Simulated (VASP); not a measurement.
# TiO2 (Anatase): cell size against the level of theory

Which functional gives the lattice of TiO2 (Anatase) as experiment finds it, and is a dearer one worth its cost? The levels: PBE, LDA, r2SCAN and PBE + D3(BJ). The start is a cell from a database of measured crystal structures.

Program: VASP 6.6.1. Level of theory: PBE; plane waves and PAW (Ti_sv, O), in the first sound run; inputs show where later runs differ. Results are calculated unless marked as measured.

Experimental background.

For TiO2, anatase (single crystal, quoted from earlier work), “Preparation of hydrogen, fluorine and chlorine doped and co-doped titanium dioxide photocatalysts: a theoretical and experimental approach” (2021, pmc:7952686) quotes earlier work: lattice constant a (a = b, tetragonal cell) 3.782 Å [literature value quoted in the paper's theory part]; lattice constant c (c, tetragonal cell) 9.502 Å [literature value quoted in the paper's theory part].

This is a report of a sequence of runs, with most program output left out.

## 1. The starting structure

Before any relaxation, the start is as follows. It takes space group I4_1/amd (No. 141, tetragonal). Conventional cell: a = 3.785 Å, b = 3.785 Å, c = 9.520 Å, α = 90.00°, β = 90.00°, γ = 90.00°. Ti has 6 O at 1.93 to 2.00 Å nearest. Nearest to O lie 3 Ti at 1.93 to 2.00 Å. Farther neighbours and most contacts between anions are not listed.

## 2. Relaxation with PBE

Properties are meant for the cell that this level of theory prefers, so cell and atoms are relaxed first (ISIF = 3) until forces and stress are small; EDIFFG sets the threshold. PBE, the usual starting point, adds the gradient of the density.

File INCAR:

```
SYSTEM = TiO2
PREC = Accurate
ENCUT = 560
EDIFF = 1E-06
NELM = 100
ISMEAR = -1
SIGMA = 0.05
LREAL = .FALSE.
ALGO = Normal
GGA = PE
NBANDS = 30
LASPH = .TRUE.
LORBIT = 11
LWAVE = .FALSE.
LCHARG = .FALSE.
KPAR = 2
IBRION = 2
NSW = 60
ISIF = 3
EDIFFG = -0.01
```

File POSCAR:

```
TiO2
1.0
    0.0000000000     -3.7850000000      0.0000000000
   -3.7850000000      0.0000000000      0.0000000000
    1.8925000000     -1.8925000000     -4.7598000000
Ti O
2 4
Direct
    0.0000000000      0.0000000000      0.0000000000
    0.7500000000      0.7500000000      0.5000000000
    0.2101700000      0.7898300000      0.5796600000
    0.9601700000      0.5398300000      0.0796600000
    0.5398300000      0.9601700000      0.9203400000
    0.7898300000      0.2101700000      0.4203400000
```

File KPOINTS:

```
Automatic mesh
0
Gamma
6 6 6
0 0 0
```

PAW data sets: Ti_sv and O (PBE family, release 64).

Run with:

```
$ mpirun -np 2 vasp_std
```

Elapsed: 96 s, on 2 MPI ranks of Intel Xeon 6975P-C (Granite Rapids), shared host; peak memory 0.43 GiB.

The gap is read on the k-mesh alone, so it is an upper bound where the band edges lie off the mesh. The run keeps the 16 symmetry operations of its start, so it cannot find a distortion of lower symmetry.

The steps of the relaxation:

```csv
step,energy less that of the first step (eV),largest force (eV/Å),pressure (GPa),volume (Å³)
1,0.0000,0.1824,4.55,68.19
2,-0.0051,0.2205,-4.48,71.43
3,-0.0261,0.1978,-0.43,69.87
4,-0.0302,0.0393,0.12,69.85
5,-0.0303,0.0262,0.16,69.85
6,-0.0326,0.0214,0.08,69.95
7,-0.0362,0.0013,-0.24,70.25
8,-0.0364,0.0087,-0.30,70.34
9,-0.0361,0.0085,0.65,69.99
10,-0.0366,0.0085,0.04,70.21
```

```csv
"conventional cell, symmetrised",before,after,change
a (Å),3.785,3.803,+0.5 %
b (Å),3.785,3.803,+0.5 %
c (Å),9.520,9.711,+2.0 %
volume (Å³/atom),11.36,11.70,+3.0 %
```

The atoms that moved most (Å, as changes of fractional coordinates times the final cell):

| atom | dx | dy | dz | length |
| --- | --- | --- | --- | --- |
| O4 | 0.000 | 0.000 | -0.037 | 0.037 |
| O5 | 0.000 | 0.000 | 0.037 | 0.037 |
| O6 | 0.000 | 0.000 | 0.037 | 0.037 |
| O3 | 0.000 | 0.000 | -0.037 | 0.037 |

The relaxed structure:

```xyz
6
Lattice="0.0000 -3.8026 0.0000 -3.8026 0.0000 0.0000 1.9013 -1.9013 -4.8553" Properties=species:S:1:pos:R:3 pbc="T T T"
Ti    0.0000    0.0000    0.0000
Ti   -1.9013   -3.8026   -2.4276
O    -1.9013   -1.9013   -2.8510
O    -1.9013   -3.8026   -0.4233
O    -1.9013   -3.8026   -4.4319
O     0.0000   -3.8026   -2.0043
```

This step gave:

- electrons: 48
- bands: 30
- irreducible k-points: 30
- symmetry operations: 16
- free energy (TOTEN): -53.8650 eV
- Fermi energy: 4.200 eV
- pressure: 0.04329 GPa
- metallic: no
- valence top at k: 0.5, 0.5, 0
- conduction bottom at k: 0, 0, 0
- least direct gap at k: 0, 0, 0.3333
- SCF cycles over all ionic steps: 85
- gap on the k-mesh: 2.152 eV
- least direct gap on the k-mesh: 2.409 eV

It ends with a largest force of 0.008 eV/Å and a pressure of 0.04 GPa. The volume lies +3.0 % from that of the database's start. The conventional cell has a = 3.803 and c = 9.711 Å.

## 3. Relaxation with LDA

This step: LDA; plane waves and PAW (Ti_sv, O) (VASP 6.6.1).

LDA, the lowest rung, knows the local density alone.

INCAR: that of step 2 with these lines changed.

```diff
@@ -9,3 +9,3 @@
 ALGO = Normal
-GGA = PE
+GGA = CA
 NBANDS = 30
```

POSCAR is that of step 2.

KPOINTS is that of step 2.

Run with:

```
$ mpirun -np 2 vasp_std
```

Elapsed: 93 s, on 2 MPI ranks; peak memory 0.4 GiB.

The PAW data sets were made with PBE, though LDA sets exist; this is a small mismatch.

The steps of the relaxation:

```
step  energy less that of the first step (eV)  largest force (eV/Å)  pressure (GPa)  volume (Å³)
   1                                   0.0000                0.3835           -6.72        68.19
   2                                   0.0519                0.4800           11.36        63.59
   3                                  -0.0500                0.0707            0.10        66.23
   4                                  -0.0500                0.0636            0.19        66.19
   5                                  -0.0505                0.0175            0.11        66.28
   6                                  -0.0505                0.0083            0.08        66.30
   7                                  -0.0509                0.0146           -0.17        66.39
   8                                  -0.0511                0.0244           -0.51        66.52
   9                                  -0.0512                0.0221           -0.45        66.51
  10                                  -0.0515                0.0141           -0.22        66.48
  11                                  -0.0513                0.0027            0.23        66.42
  12                                  -0.0516                0.0086           -0.02        66.46
```

| conventional cell, symmetrised | before | after | change |
| --- | --- | --- | --- |
| a (Å) | 3.785 | 3.746 | -1.0 % |
| b (Å) | 3.785 | 3.746 | -1.0 % |
| c (Å) | 9.520 | 9.470 | -0.5 % |
| volume (Å³/atom) | 11.36 | 11.08 | -2.5 % |

The atoms that moved most (Å, as changes of fractional coordinates times the final cell):

| atom | dx | dy | dz | length |
| --- | --- | --- | --- | --- |
| O4 | 0.000 | 0.000 | -0.020 | 0.020 |
| O5 | 0.000 | 0.000 | 0.020 | 0.020 |
| O6 | 0.000 | 0.000 | 0.020 | 0.020 |
| O3 | 0.000 | 0.000 | -0.020 | 0.020 |

The relaxed structure:

```xyz
6
Lattice="0.0000 -3.7464 0.0000 -3.7464 0.0000 0.0000 1.8732 -1.8732 -4.7351" Properties=species:S:1:pos:R:3 pbc="T T T"
Ti    0.0000    0.0000    0.0000
Ti   -1.8732   -3.7464   -2.3675
O    -1.8732   -1.8732   -2.7646
O    -1.8732   -3.7464   -0.3970
O    -1.8732   -3.7464   -4.3381
O     0.0000   -3.7464   -1.9705
```

Numbers from this step:

```yaml
free_energy_toten: -59.0023 eV
fermi_energy: 4.329 eV
pressure: -0.01712 GPa
scf_cycles_over_all_ionic_steps: 91
gap_on_the_k_mesh: 2.088 eV
least_direct_gap_on_the_k_mesh: 2.407 eV
```

It ends at 11.08 Å³/atom, -2.5 % from the start, with -0.02 GPa left. The conventional cell has a = 3.746 and c = 9.470 Å.

## 4. Relaxation with r2SCAN

This step: r2SCAN; plane waves and PAW (Ti_sv, O) (VASP 6.6.1).

r2SCAN adds the kinetic-energy density, costs more than a GGA and is run with LASPH.

INCAR: that of step 3 with these lines changed.

```diff
@@ -9,5 +9,5 @@
 ALGO = Normal
-GGA = CA
+METAGGA = R2SCAN
+LASPH = .TRUE.
 NBANDS = 30
-LASPH = .TRUE.
 LORBIT = 11
```

POSCAR is that of step 3.

KPOINTS is that of step 3.

Run with:

```
$ mpirun -np 2 vasp_std
```

It took 5.7 min on 2 MPI ranks; peak memory 0.46 GiB.

The PAW data sets were made with PBE, which is usual practice but a small mismatch for other functionals.

Relaxation path:

```csv
step,energy less that of the first step (eV),largest force (eV/Å),pressure (GPa),volume (Å³)
1,0.0000,0.2806,0.38,68.19
2,-0.0086,0.0310,0.32,68.45
3,-0.0093,0.0411,0.29,68.39
4,-0.0105,0.0488,-0.26,68.61
5,-0.0108,0.0539,-0.67,68.76
6,-0.0114,0.0435,-0.52,68.74
7,-0.0126,0.0140,-0.09,68.68
8,-0.0119,0.0469,0.78,68.56
9,-0.0128,0.0060,0.22,68.64
10,-0.0129,0.0011,0.07,68.70
```

```
conventional cell, symmetrised  before  after  change
                         a (Å)   3.785  3.786  +0.0 %
                         b (Å)   3.785  3.786  +0.0 %
                         c (Å)   9.520  9.585  +0.7 %
              volume (Å³/atom)   11.36  11.45  +0.8 %
```

The atoms that moved most (Å, as changes of fractional coordinates times the final cell):

```
atom     dx     dy      dz  length
  O5  0.000  0.000   0.026   0.026
  O4  0.000  0.000  -0.026   0.026
  O3  0.000  0.000  -0.026   0.026
  O6  0.000  0.000   0.026   0.026
```

The relaxed structure:

```xyz
6
Lattice="0.0000 -3.7861 0.0000 -3.7861 0.0000 0.0000 1.8931 -1.8931 -4.7927" Properties=species:S:1:pos:R:3 pbc="T T T"
Ti    0.0000    0.0000    0.0000
Ti   -1.8931   -3.7861   -2.3964
O    -1.8931   -1.8931   -2.8044
O    -1.8931   -3.7861   -0.4081
O    -1.8931   -3.7861   -4.3846
O     0.0000   -3.7861   -1.9883
```

It ends at 11.45 Å³/atom, +0.8 % from the start, with 0.07 GPa left. The conventional cell has a = 3.786 and c = 9.585 Å.

## 5. Relaxation with PBE + D3(BJ)

This step: PBE with D3(BJ); plane waves and PAW (Ti_sv, O) (VASP 6.6.1).

A dispersion term adds the long-range attraction that semilocal functionals lack. D3 with Becke-Johnson damping keeps a finite attraction at short range.

INCAR: that of step 4 with these lines changed.

```diff
@@ -9,5 +9,6 @@
 ALGO = Normal
-METAGGA = R2SCAN
+GGA = PE
+IVDW = 12
+NBANDS = 30
 LASPH = .TRUE.
-NBANDS = 30
 LORBIT = 11
```

POSCAR is that of step 4.

KPOINTS is that of step 4.

Run with:

```
$ mpirun -np 2 vasp_std
```

The job ended after 99 s (2 MPI ranks; peak memory 0.46 GiB).

The steps of the relaxation:

```csv
step,energy less that of the first step (eV),largest force (eV/Å),pressure (GPa),volume (Å³)
1,0.0000,0.1758,1.10,68.19
2,-0.0050,0.0239,-0.87,68.96
3,-0.0057,0.0648,-0.36,68.75
4,-0.0062,0.0038,0.39,68.58
5,-0.0062,0.0126,0.26,68.62
6,-0.0068,0.0032,0.20,68.67
7,-0.0076,0.0239,0.12,68.83
8,-0.0074,0.0359,-0.36,68.94
9,-0.0077,0.0007,-0.11,68.87
10,-0.0076,0.0088,0.11,68.80
11,-0.0077,0.0041,0.03,68.84
```

| conventional cell, symmetrised | before | after | change |
| --- | --- | --- | --- |
| a (Å) | 3.785 | 3.791 | +0.2 % |
| b (Å) | 3.785 | 3.791 | +0.2 % |
| c (Å) | 9.520 | 9.577 | +0.6 % |
| volume (Å³/atom) | 11.36 | 11.47 | +1.0 % |

The atoms that moved most (Å, as changes of fractional coordinates times the final cell):

```
atom     dx     dy      dz  length
  O5  0.000  0.000   0.019   0.019
  O4  0.000  0.000  -0.019   0.019
  O3  0.000  0.000  -0.019   0.019
  O6  0.000  0.000   0.019   0.019
```

The relaxed structure:

```xyz
6
Lattice="0.0000 -3.7915 0.0000 -3.7915 0.0000 0.0000 1.8957 -1.8957 -4.7887" Properties=species:S:1:pos:R:3 pbc="T T T"
Ti    0.0000    0.0000    0.0000
Ti   -1.8957   -3.7915   -2.3944
O    -1.8957   -1.8957   -2.7948
O    -1.8957   -3.7915   -0.4004
O    -1.8957   -3.7915   -4.3883
O     0.0000   -3.7915   -1.9939
```

It ends at 11.47 Å³/atom, +1.0 % from the start, with 0.03 GPa left. The conventional cell has a = 3.791 and c = 9.577 Å. Against plain PBE, the dispersion term moves a by -0.3 % and c by -1.4 %.

## 6. The cells as a table

This step: relaxed cells at several levels; plane waves and PAW (VASP 6.6.1).

No new run; the numbers come from the runs before.

Lengths are those of the conventional cell; cost is the wall time of each run, as given at its step, times its ranks, without the set-up around it. Results by level, by row:

```
       level  volume (Å³/atom)  change from the start (%)  a (Å)  c (Å)  cost (core minutes)
         PBE              11.7                          3  3.803  9.711                  3.2
         LDA             11.08                       -2.5  3.746   9.47                  3.1
      r2SCAN             11.45                        0.8  3.786  9.585                 11.4
PBE + D3(BJ)             11.47                          1  3.791  9.577                  3.3
```

## 7. What came out

* volume, PBE: 11.70 Å³/atom
* volume, LDA: 11.08 Å³/atom
* volume, r2SCAN: 11.45 Å³/atom
* volume, PBE + D3(BJ): 11.47 Å³/atom

For TiO2 (Anatase) the levels give volumes between 11.08 Å³/atom (LDA) and 11.70 Å³/atom (PBE), a spread of 5.6 %, while the cost of the finished runs spans a factor of 3.7. Within 1 % of experiment on every length: LDA, r2SCAN and PBE + D3(BJ). The nearest, PBE + D3(BJ), is among the cheap ones. Thermal and zero-point expansion, often some tenths of a per cent in length, bear on this order: with the measured lengths lowered by an assumed 0.4 % the nearest becomes LDA. The costs hold the number of ionic steps as well as the price of the functional. Adding D3(BJ) to PBE changes the volume by -1.9 % (a by -0.3 % and c by -1.4 %). Within 0.02 Å all end in space group I4_1/amd; the runs can't lower the symmetry of the start. Each is a single relaxation on the plane waves of the start cell, so larger changes of volume carry a basis-set error that was not tested here.

Computed beside measured:

| quantity | measured | PBE | LDA | r2SCAN | PBE + D3(BJ) |
| --- | --- | --- | --- | --- | --- |
| lattice constant a (Å) | 3.782 | 3.803 (+0.5 %) | 3.746 (-0.9 %) | 3.786 (+0.1 %) | 3.791 (+0.3 %) |
| lattice constant c (Å) | 9.502 | 9.711 (+2.2 %) | 9.470 (-0.3 %) | 9.585 (+0.9 %) | 9.577 (+0.8 %) |

Measured values from pmc:7952686 (2021).

How well it matches: For the lattice constant a, of the levels listed nearest comes r2SCAN (+0.1 %, good agreement) and farthest LDA (-0.9 %, fair agreement). For the lattice constant c, of the levels listed nearest comes LDA (-0.3 %, good agreement) and farthest PBE (+2.2 %, a clear miss). The grades are ours: good and fair within 0.7 and 1.5 % for the lattice constant a and 0.8 and 2 % for the lattice constant c. For lattice constants the calculation has a static lattice, without zero-point motion or thermal expansion.

[Lines on the potential files, build, host, timing and source positions are cut from VASP's logs without a mark.]

[Logs are printed without paths, hosts, clocks, repeated set-up lines and the standing remarks that a program may print on its own settings, such as how far it seeks lower states.]

[Hosts, paths, dates, database ids (printed as entryN), source tags and the programs' standing remarks are cut or masked in the printed files.]

[A measured line is paired with the nearest computed mode of its activity, which favours agreement.]

[In band tables of VASP the shares of atoms and orbitals are scaled to a sum of 1 inside the atoms' spheres.]
